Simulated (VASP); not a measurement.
# NaTeO3 (Pm-3m) in VASP: single point with PBEsol

Aim: the single point of NaTeO3 with PBEsol.

Program: VASP 6.6.1. These are calculated values, not measurements. Logs are shortened: lines on timing, memory, paths and dates and some standing lists are left out, and cuts for length are marked.

## 1. The cell of the first run

Symmetry: Pm-3m, No. 221, cubic system. Conventional cell: a = 4.066 Å, b = 4.066 Å, c = 4.066 Å, α = 90.00°, β = 90.00°, γ = 90.00°. Within 3.8 Å of Na (site symmetry m-3m) lie 12 O at 2.88 Å and 8 Te at 3.52 Å. Within 2.7 Å of Te (site symmetry m-3m) lie 6 O at 2.03 Å. O (site symmetry 4/mmm) has 2 Te at 2.03 Å within 2.7 Å.

## 2. Single point, PBEsol

Contents of INCAR:

```
  PREC = Accurate
  ENCUT = 600
  EDIFF = 1E-6
  ISMEAR = -1
  SIGMA = 0.05
  LREAL = False
  LASPH = True
  NELM = 120
  ALGO = Normal
  ISIF = 2
  LWAVE = False
  LCHARG = False
  GGA = PS
  NBANDS = 24
  GGA_COMPAT = False
```

Contents of KPOINTS:

```
Automatic mesh
0
Gamma
  6 6 6
```

Contents of POSCAR:

```
NaTeO3
1.0
    4.0663690000      0.0000000000      0.0000000000
    0.0000000000      4.0663690000      0.0000000000
    0.0000000000      0.0000000000      4.0663690000
Na Te O
1 1 3
Direct
    0.0000000000      0.0000000000      0.0000000000
    0.5000000000      0.5000000000      0.5000000000
    0.5000000000      0.5000000000      0.0000000000
    0.5000000000      0.0000000000      0.5000000000
    0.0000000000      0.5000000000      0.5000000000
```

Potentials or basis: VASP PAW PBE potentials, release 64 (Na_pv, Te, O).

Run with:

```sh
> cat potpaw_PBE.64/Na_pv/POTCAR potpaw_PBE.64/Te/POTCAR potpaw_PBE.64/O/POTCAR > POTCAR
> mpirun -np 1 vasp_std > vasp.out
```

OUTCAR:

```text
PREC = Accurate
   ENCUT = 600
   EDIFF = 1E-6
   ISMEAR = -1
   LREAL = False
   LASPH = True
   NELM = 120
   ISIF = 2
   GGA = PS

 ion  position               nearest neighbor table
   1  0.000  0.000  0.000-
   2  0.500  0.500  0.500-   3 2.03   4 2.03   5 2.03   3 2.03   4 2.03   5 2.03
   3  0.500  0.500  0.000-   2 2.03   2 2.03
   4  0.500  0.000  0.500-   2 2.03   2 2.03
   5  0.000  0.500  0.500-   2 2.03   2 2.03

  LATTYP: Found a simple cubic cell.
 ALAT       =     4.0663690000

  Lattice vectors:

 A1 = (   4.0663690000,   0.0000000000,   0.0000000000)
 A2 = (   0.0000000000,   4.0663690000,   0.0000000000)
 A3 = (   0.0000000000,   0.0000000000,   4.0663690000)

Analysis of symmetry for initial positions (statically):
=====================================================================
 Subroutine PRICEL returns:
 Original cell was already a primitive cell.

 Routine SETGRP: Setting up the symmetry group for a
 simple cubic supercell.

 Subroutine GETGRP returns: Found 48 space group operations
 (whereof 48 operations were pure point group operations)
 out of a pool of 48 trial point group operations.

The static configuration has the point symmetry O_h .

Analysis of symmetry for dynamics (positions and initial velocities):
=====================================================================
 Subroutine PRICEL returns:
 Original cell was already a primitive cell.

 Routine SETGRP: Setting up the symmetry group for a
 simple cubic supercell.

 Subroutine GETGRP returns: Found 48 space group operations
 (whereof 48 operations were pure point group operations)
 out of a pool of 48 trial point group operations.

The dynamic configuration has the point symmetry O_h .

 Subroutine INISYM returns: Found 48 space group operations
 (whereof 48 operations are pure point group operations),
 and found     1 'primitive' translations

----------------------------------------------------------------------------------------

                                     Primitive cell

  volume of cell :      67.2389

  direct lattice vectors                    reciprocal lattice vectors
     4.066369000  0.000000000  0.000000000     0.245919640  0.000000000  0.000000000
     0.000000000  4.066369000  0.000000000     0.000000000  0.245919640  0.000000000
     0.000000000  0.000000000  4.066369000     0.000000000  0.000000000  0.245919640

  length of vectors
     4.066369000  4.066369000  4.066369000     0.245919640  0.245919640  0.245919640

  position of ions in fractional coordinates (direct lattice)
     0.000000000  0.000000000  0.000000000
     0.500000000  0.500000000  0.500000000
     0.500000000  0.500000000  0.000000000
     0.500000000  0.000000000  0.500000000
     0.000000000  0.500000000  0.500000000

  ion indices of the primitive-cell ions
   primitive index   ion index
                 1           1
                 2           2
                 3           3
                 4           4
                 5           5

----------------------------------------------------------------------------------------

 KPOINTS: Automatic mesh

Automatic generation of k-mesh.
 Grid dimensions read from file:
 generate k-points for:    6    6    6

 Generating k-lattice:

  Cartesian coordinates                     Fractional coordinates (reciprocal lattice)
     0.040986607  0.000000000  0.000000000     0.166666667  0.000000000  0.000000000
     0.000000000  0.040986607  0.000000000     0.000000000  0.166666667  0.000000000
     0.000000000  0.000000000  0.040986607     0.000000000  0.000000000  0.166666667

  Length of vectors
     0.040986607  0.040986607  0.040986607

  Shift w.r.t. Gamma in fractional coordinates (k-lattice)
     0.000000000  0.000000000  0.000000000

 Subroutine IBZKPT returns following result:
 ===========================================

 Found     20 irreducible k-points:

 Following reciprocal coordinates:
            Coordinates               Weight
  0.000000  0.000000  0.000000      1.000000
  0.166667  0.000000  0.000000      6.000000
  0.333333  0.000000  0.000000      6.000000
  0.500000  0.000000  0.000000      3.000000
  0.166667  0.166667  0.000000     12.000000
  0.333333  0.166667  0.000000     24.000000
[... 12 lines left out ...]
  0.500000  0.500000  0.333333      6.000000
  0.500000  0.500000  0.500000      1.000000
   k-points           NKPTS =     20   k-points in BZ     NKDIM =     20   number of bands    NBANDS=     24
   number of dos      NEDOS =    301   number of ions     NIONS =      5
   total plane-waves  NPLWV =  32768
   dimension x,y,z NGX =    32 NGY =   32 NGZ =   32
   dimension x,y,z NGXF=    64 NGYF=   64 NGZF=   64
   ions per type =               1   1   3
   NGX,Y,Z   is equivalent  to a cutoff of  13.08, 13.08, 13.08 a.u.
   NGXF,Y,Z  is equivalent  to a cutoff of  26.17, 26.17, 26.17 a.u.
 SYSTEM =  unknown system
   PREC   = accura    normal or accurate (medium, high low for compatibility)
   ISTART =      0    job   : 0-new  1-cont  2-samecut
   ICHARG =      2    charge: 1-file 2-atom 10-const
   ISPIN  =      1    spin polarized calculation?
   LNONCOLLINEAR =      F non collinear calculations
   LSORBIT =      F    spin-orbit coupling
   LASPH  =      T    aspherical Exc in radial PAW
   ENCUT  =  600.0 eV  44.10 Ry    6.64 a.u.   8.12  8.12  8.12*2*pi/ulx,y,z
   NELM   =    120;   NELMIN=  2; NELMDL= -5     # of ELM steps
   EDIFF  = 0.1E-05   stopping-criterion for ELM
   LREAL  =      F    real-space projection
[... 7 lines left out ...]
   TEBEG  =    0.0;   TEEND  =   0.0 temperature during run
   PSTRESS=    0.0 pullay stress
   NELECT =      31.0000    total number of electrons
   NUPDOWN=      -1.0000    fix difference up-down
   EMIN   =  10.00;   EMAX   =-10.00  energy-range for DOS
   EFERMI =   0.00;   METHOD = LEGACY
   ISMEAR =    -1;   SIGMA  =   0.05  broadening in eV -4-tet -1-fermi 0-gaus
   EFERMI_NEDOS =   21; number of points for ismear=-14 and -15
   IALGO  =     38    algorithm
   IMIX   =      4    mixing-type and parameters
     AMIX     =   0.40;   BMIX     =  1.00
     AMIX_MAG =   1.60;   BMIX_MAG =  1.00
  volume/ion in A,a.u.               =      13.45        90.75
  Fermi-wavevector in a.u.,A,eV,Ry     =   1.264703  2.389942 21.762167  1.599474
  Thomas-Fermi vector in A             =   2.397995
   LORBIT       =      0    0 simple, 1 ext, 2 COOP (PROOUT), +10 PAW based schemes
   GGA     = PS    functional components
   LHFCALC =     F    Hartree Fock is set to
   AEXX    =    0.0000 exact exchange contribution
   IVDW    =     0    specifies the selected vdW correction
   LEPSILON=     F    determine dielectric tensor
   LRPA    =     F    only Hartree local field effects (RPA)
 non-spin polarized calculation
  energy-cutoff  :      600.00
  volume of cell :       67.24
 maximum number of plane-waves:      2272
   NGX = 17   NGY = 17   NGZ = 17

 number of electron      31.0000012 magnetization

 Free energy of the ion-electron system (eV)
  ---------------------------------------------------
  ext. energy  EPLUGINS =         0.00000000
  ---------------------------------------------------
  free energy    TOTEN  =       -26.71676826 eV

  energy without entropy =      -26.70505559  energy(sigma->0) =      -26.71091193

 E-fermi :   4.6639     XC(G=0): -10.0974

 val. band max:        4.6309555165   @ k =   0.3333   0.3333   0.1667
 cond. band min:       4.8648902698   @ k =   0.5000   0.1667   0.0000
 fundamental gap:      0.2339347533
 Fermi energy:         4.6639068160

 k-point     1 :       0.0000    0.0000    0.0000
  band No.  band energies     occupation
      1     -18.3238      2.00000
      2     -18.3238      2.00000
      3     -18.3238      2.00000
      4     -15.9770      2.00000
      5     -12.8073      2.00000
      6     -12.8073      2.00000
[... 16 lines left out ...]
     23      14.1635      0.00000
     24      14.1635      0.00000

 k-point     2 :       0.1667    0.0000    0.0000
  band No.  band energies     occupation
      1     -18.3297      2.00000
      2     -18.3234      2.00000
      3     -18.3234      2.00000
      4     -15.8466      2.00000
      5     -13.0276      2.00000
      6     -12.8030      2.00000
[... 16 lines left out ...]
     23      14.4728      0.00000
     24      14.5523      0.00000

 k-point     3 :       0.3333    0.0000    0.0000
  band No.  band energies     occupation
      1     -18.3410      2.00000
      2     -18.3227      2.00000
      3     -18.3227      2.00000
      4     -15.5103      2.00000
      5     -13.5425      2.00000
      6     -12.7943      2.00000
[... 16 lines left out ...]
     23      14.7781      0.00000
     24      14.7781      0.00000

 k-point     4 :       0.5000    0.0000    0.0000
  band No.  band energies     occupation
      1     -18.3464      2.00000
      2     -18.3224      2.00000
      3     -18.3224      2.00000
      4     -15.2596      2.00000
      5     -13.8817      2.00000
      6     -12.7899      2.00000
[... 16 lines left out ...]
     23      14.8103      0.00000
     24      14.9467      0.00000

 k-point     5 :       0.1667    0.1667    0.0000
  band No.  band energies     occupation
      1     -18.3307      2.00000
      2     -18.3267      2.00000
      3     -18.3231      2.00000
      4     -15.7175      2.00000
      5     -13.1047      2.00000
      6     -12.9225      2.00000
[... 343 lines left out ...]
 k-point    18 :       0.5000    0.3333    0.3333
  band No.  band energies     occupation
      1     -18.3336      2.00000
      2     -18.3302      2.00000
      3     -18.3284      2.00000
      4     -14.3121      2.00000
      5     -13.8265      2.00000
      6     -13.5921      2.00000
[... 16 lines left out ...]
     23      14.6808      0.00000
     24      17.2540      0.00000

 k-point    19 :       0.5000    0.5000    0.3333
  band No.  band energies     occupation
      1     -18.3319      2.00000
      2     -18.3319      2.00000
      3     -18.3282      2.00000
      4     -13.9862      2.00000
      5     -13.8198      2.00000
      6     -13.8198      2.00000
[... 16 lines left out ...]
     23      14.6930      0.00000
     24      17.8464      0.00000

 k-point    20 :       0.5000    0.5000    0.5000
  band No.  band energies     occupation
      1     -18.3305      2.00000
      2     -18.3305      2.00000
      3     -18.3305      2.00000
      4     -13.8148      2.00000
      5     -13.8148      2.00000
      6     -13.8148      2.00000
[... 16 lines left out ...]
     23      14.6953      0.00000
     24      18.2539      0.00000

------------------------ aborting loop because EDIFF is reached ----------------------------------------

  FORCE on cell =-STRESS in cart. coord.  units (eV):
  Direction    XX          YY          ZZ          XY          YZ          ZX
  --------------------------------------------------------------------------------------
  -------------------------------------------------------------------------------------
  Total       -1.4830360     -1.4830360     -1.4830360      0.0000000      0.0000000     -0.0000000
  in kB      -35.3379962    -35.3379962    -35.3379962      0.0000000      0.0000000     -0.0000000
  external PRESSURE =     -35.3379962 kB  Pullay stress =       0.0000000 kB

 VOLUME and BASIS-vectors are now :
 -----------------------------------------------------------------------------
  energy-cutoff  :      600.00
  volume of cell :       67.24
      direct lattice vectors                 reciprocal lattice vectors
     4.066369000  0.000000000  0.000000000     0.245919640  0.000000000  0.000000000
     0.000000000  4.066369000  0.000000000     0.000000000  0.245919640  0.000000000
     0.000000000  0.000000000  4.066369000     0.000000000  0.000000000  0.245919640

 POSITION                                       TOTAL-FORCE (eV/Angst)
 -----------------------------------------------------------------------------------
      0.00000      0.00000      0.00000         0.000000      0.000000      0.000000
      2.03318      2.03318      2.03318         0.000000      0.000000      0.000000
      2.03318      2.03318      0.00000         0.000000      0.000000      0.000000
      2.03318      0.00000      2.03318         0.000000      0.000000      0.000000
      0.00000      2.03318      2.03318         0.000000      0.000000      0.000000
 -----------------------------------------------------------------------------------
    total drift:                                0.000000     -0.000000     -0.000000

  FREE ENERGIE OF THE ION-ELECTRON SYSTEM (eV)
  ---------------------------------------------------
  free  energy   TOTEN  =       -26.7167682614 eV

  energy  without entropy=      -26.7050555933  energy(sigma->0) =      -26.71091193
```

Run time: 26 s. Hardware: 1 thread of Intel Xeon 8481C, shared host; peak memory 0.19 GiB.

What came out:

* Free energy: -26.7168 eV
* Pressure: -3.5 GPa
* Band gap on the k mesh: zero (an odd number of electrons rules out a gap without spin polarisation)

Levels at points of the mesh, in eV from the Fermi level:
```
           k point  band 11  band 12  band 13  band 14  band 15  band 16  band 17  band 18  band 19  band 20
(0.00, 0.00, 0.00)    -2.56    -2.56    -2.56    -2.36    -2.36    -2.36     3.52     8.96     8.96     8.96
(0.50, 0.00, 0.00)    -2.91    -2.91    -2.67    -2.46    -2.46    -0.04     4.83     6.37     6.87     7.90
(0.50, 0.50, 0.00)    -3.52    -3.52    -2.88    -2.88    -1.35     2.25     3.61     3.61     6.97     7.24
(0.50, 0.50, 0.50)    -3.79    -3.79    -1.33    -1.33    -1.33     2.23     2.23     2.23     4.32     5.84
```

Caveat: the cell stands under tension; the PAW data sets were made with another functional, which shifts forces and pressure a little; spin-orbit coupling is left out, which moves the levels of the heavy elements; an odd number of electrons without spin polarisation forces a metal; a magnetic or distorted state may lie lower.

The gap in the log of VASP goes by the Fermi energy; the results here count the filled bands.